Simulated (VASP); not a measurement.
# Relaxed cell of Bi2Pd (Urvantsevite): a test of cutoff and mesh, part 2 of 2

Aim: test the relaxed volume of Bi2Pd (Urvantsevite) against cutoff and mesh. The starting structure is a measured crystal structure from the Crystallography Open Database.

VASP 6.6.1.

Results so far: reference 24.10 Å³ an atom; a cutoff of 250 eV 23.87 Å³ an atom; a 6×6×6 mesh 23.84 Å³ an atom.

## 5. Relaxation with a cutoff of 430 eV

Level of this step: PBEsol; plane waves and PAW (Bi_d, Pd) (VASP).

Against step 2 the input has ENCUT = 430.

File INCAR:

```
SYSTEM = Bi2Pd
PREC = Accurate
ENCUT = 430
EDIFF = 1E-06
NELM = 100
ISMEAR = 1
SIGMA = 0.1
LREAL = .FALSE.
ALGO = Normal
GGA = PS
NBANDS = 26
LORBIT = 11
LWAVE = .FALSE.
LCHARG = .FALSE.
KPAR = 2
IBRION = 2
NSW = 50
ISIF = 3
EDIFFG = -0.01
```

File POSCAR:

```
Bi2Pd
1.0
   -1.6810000000      1.6810000000      6.4915000000
    1.6810000000     -1.6810000000      6.4915000000
    1.6810000000      1.6810000000     -6.4915000000
Bi Pd
2 1
Direct
    0.6370000000      0.6370000000      0.0000000000
    0.3630000000      0.3630000000      0.0000000000
    0.0000000000      0.0000000000      0.0000000000
```

File KPOINTS:

```
Automatic mesh
0
Gamma
12 12 12
0 0 0
```

PAW data sets: Bi_d and Pd (PBE family, release 64).

Run with:

```bash
$ mpirun -np 2 vasp_std
```

The program printed:

```text
[... set-up lines as in an earlier step ...]
 entering main loop
       N       E                     dE             d eps       ncg     rms          rms(c)
DAV:   1     0.386800383104E+03    0.38680E+03   -0.18713E+04  8500   0.166E+03
DAV:   2     0.182189536294E+02   -0.36858E+03   -0.36140E+03  8732   0.451E+02
DAV:   3    -0.143983154132E+02   -0.32617E+02   -0.32206E+02 10262   0.151E+02
DAV:   4    -0.154461570463E+02   -0.10478E+01   -0.10458E+01 10062   0.285E+01
[...]
DAV:  10    -0.152665307715E+02    0.66441E-04   -0.54467E-04  9182   0.175E-01    0.290E-02
DAV:  11    -0.152665312155E+02   -0.44407E-06   -0.72433E-05 11306   0.655E-02    0.560E-03
DAV:  12    -0.152665304479E+02    0.76768E-06   -0.49301E-06  8276   0.197E-02
   1 F= -.15266530E+02 E0= -.15266605E+02  d E =-.152665E+02
[... from here on, the cycles between the ionic steps are left out ...]
   2 F= -.15266940E+02 E0= -.15266984E+02  d E =-.409398E-03
   3 F= -.15270829E+02 E0= -.15270890E+02  d E =-.429889E-02
   4 F= -.15271259E+02 E0= -.15271300E+02  d E =-.430141E-03
   5 F= -.15271757E+02 E0= -.15271780E+02  d E =-.927963E-03
   6 F= -.15271757E+02 E0= -.15271779E+02  d E =-.928004E-03
   7 F= -.15271790E+02 E0= -.15271815E+02  d E =-.322874E-04
   8 F= -.15271819E+02 E0= -.15271851E+02  d E =-.612490E-04
[...]
reached required accuracy - stopping structural energy minimisation
```

It took 8.9 min on 2 MPI ranks of Intel Xeon 6975P-C (Granite Rapids), shared host; peak memory 0.94 GiB.

Parts of OUTCAR (step 5):

```text
  Total       -0.0215741     -0.0215741     -0.0289518      0.0000000      0.0000000      0.0000000
  in kB       -0.4781577     -0.4781577     -0.6416726      0.0000000      0.0000000      0.0000000
  external PRESSURE =      -0.5326627 kB  Pullay stress =       0.0000000 kB

 POSITION                                       TOTAL-FORCE (eV/Angst)
 -----------------------------------------------------------------------------------
      1.68117      1.68117      1.75303         0.000000      0.000000     -0.002585
      1.68117      1.68117     -1.75303        -0.000000     -0.000000      0.002585
      0.00000      0.00000     -0.00000         0.000000      0.000000     -0.000000
 -----------------------------------------------------------------------------------
    total drift:                               -0.000000     -0.000000      0.000000

  FREE ENERGIE OF THE ION-ELECTRON SYSTEM (eV)
  ---------------------------------------------------
  free  energy   TOTEN  =       -15.2718185887 eV

  energy  without entropy=      -15.2719162275  energy(sigma->0) =      -15.27185113

[... 2 parts as in an earlier step ...]

[... 2 further parts left out ...]
[key lines of the parts left out:]
E-fermi :   9.2106
```

With a cutoff of 430 eV the cell ends at 24.096 Å³ an atom, -0.02 % from the reference.

## 6. Relaxation with a 16×16×16 mesh

Against step 2 the input has a 16×16×16 mesh.

INCAR, as its differences from that of step 5:

```diff
@@ -2,3 +2,3 @@
 PREC = Accurate
-ENCUT = 430
+ENCUT = 450
 EDIFF = 1E-06
```

POSCAR is that of step 5.

File KPOINTS:

```
Automatic mesh
0
Gamma
16 16 16
0 0 0
```

Run with:

```bash
$ mpirun -np 2 vasp_std
```

The program printed:

```text
[... set-up lines as in an earlier step ...]
 entering main loop
       N       E                     dE             d eps       ncg     rms          rms(c)
DAV:   1     0.394278584510E+03    0.39428E+03   -0.19190E+04 18192   0.172E+03
DAV:   2     0.191128287736E+02   -0.37517E+03   -0.36780E+03 18488   0.460E+02
DAV:   3    -0.143422183637E+02   -0.33455E+02   -0.33014E+02 22090   0.153E+02
DAV:   4    -0.154478222872E+02   -0.11056E+01   -0.11018E+01 21678   0.291E+01
[...]
DAV:  10    -0.152669231535E+02    0.67591E-04   -0.55767E-04 19796   0.181E-01    0.294E-02
DAV:  11    -0.152669238567E+02   -0.70317E-06   -0.75988E-05 24364   0.669E-02    0.604E-03
DAV:  12    -0.152669230227E+02    0.83403E-06   -0.51575E-06 17710   0.200E-02
   1 F= -.15266923E+02 E0= -.15266794E+02  d E =-.152669E+02
[... from here on, the cycles between the ionic steps are left out ...]
   2 F= -.15267648E+02 E0= -.15267546E+02  d E =-.724821E-03
   3 F= -.15271319E+02 E0= -.15271199E+02  d E =-.439577E-02
   4 F= -.15271851E+02 E0= -.15271783E+02  d E =-.532666E-03
   5 F= -.15272241E+02 E0= -.15272286E+02  d E =-.922169E-03
   6 F= -.15272251E+02 E0= -.15272280E+02  d E =-.931713E-03
[...]
reached required accuracy - stopping structural energy minimisation
```

Run time: 15 min. Hardware: 2 MPI ranks; peak memory 1.4 GiB.

Parts of OUTCAR (step 6):

```text
  Total        0.0038141      0.0038141     -0.0007406      0.0000000      0.0000000     -0.0000000
  in kB        0.0843258      0.0843258     -0.0163741      0.0000000      0.0000000     -0.0000000
  external PRESSURE =       0.0507592 kB  Pullay stress =       0.0000000 kB

 POSITION                                       TOTAL-FORCE (eV/Angst)
 -----------------------------------------------------------------------------------
      0.00000      0.00000      8.16257        -0.000000     -0.000000      0.006416
      0.00000      0.00000      4.66234         0.000000      0.000000     -0.006416
     -0.00000      0.00000      0.00000         0.000000      0.000000     -0.000000
 -----------------------------------------------------------------------------------
    total drift:                                0.000000     -0.000000      0.000000

  FREE ENERGIE OF THE ION-ELECTRON SYSTEM (eV)
  ---------------------------------------------------
  free  energy   TOTEN  =       -15.2722505041 eV

  energy  without entropy=      -15.2723394768  energy(sigma->0) =      -15.27228016

[... 1 part as in an earlier step ...]

[... 3 further parts left out ...]
[key lines of the parts left out:]
E-fermi :   9.1746
```

With a 16×16×16 mesh the cell ends at 24.156 Å³ an atom, +0.22 % from the reference.

## 7. Comparison

```csv
run,volume (Å³/atom),change (%),pressure left (GPa),core minutes
reference,24.102,-,-0.03,18.3
a cutoff of 250 eV,23.868,-0.97,-0.03,8.47
a 6×6×6 mesh,23.838,-1.09,-0.02,4.4
a cutoff of 430 eV,24.096,-0.02,-0.05,17.9
a 16×16×16 mesh,24.156,0.22,0.01,29.9
```

Core minutes are wall time times ranks, summed over the relaxations behind a row (those for a bulk modulus apart), on shared hosts.

## 8. Results

* volume of the reference: 24.10 Å³/atom
* volume against the reference, a cutoff of 250 eV: -0.97 %
* volume against the reference, a 6×6×6 mesh: -1.09 %
* volume against the reference, a cutoff of 430 eV: -0.02 %
* volume against the reference, a 16×16×16 mesh: +0.22 %

**Reading.** The volume moves most with a 6×6×6 mesh: -1.09 %, a by -0.2 % and c by -0.7 % against the reference (450 eV, 12×12×12 mesh). On finer settings it changes by +0.22 % with a 16×16×16 mesh. The relaxations stop with up to 0.05 GPa left, which at a bulk modulus of 50 GPa, to name a scale, is 0.11 % of the volume, and more along a soft axis. A cell that shrinks at the lower cutoff is the usual mark of Pulay stress, the error that a plane-wave basis makes when it is kept while the volume changes. Further runs on this material are not shown.

[Lines on the potential files, build, host, timing and source positions are cut from VASP's logs without a mark.]

[Logs are printed without paths, hosts, clocks, repeated set-up lines and the standing remarks that a program may print on its own settings, such as how far it seeks lower states.]

[Hosts, paths, dates, database ids (printed as entryN), source tags and the programs' standing remarks are cut or masked in the printed files.]
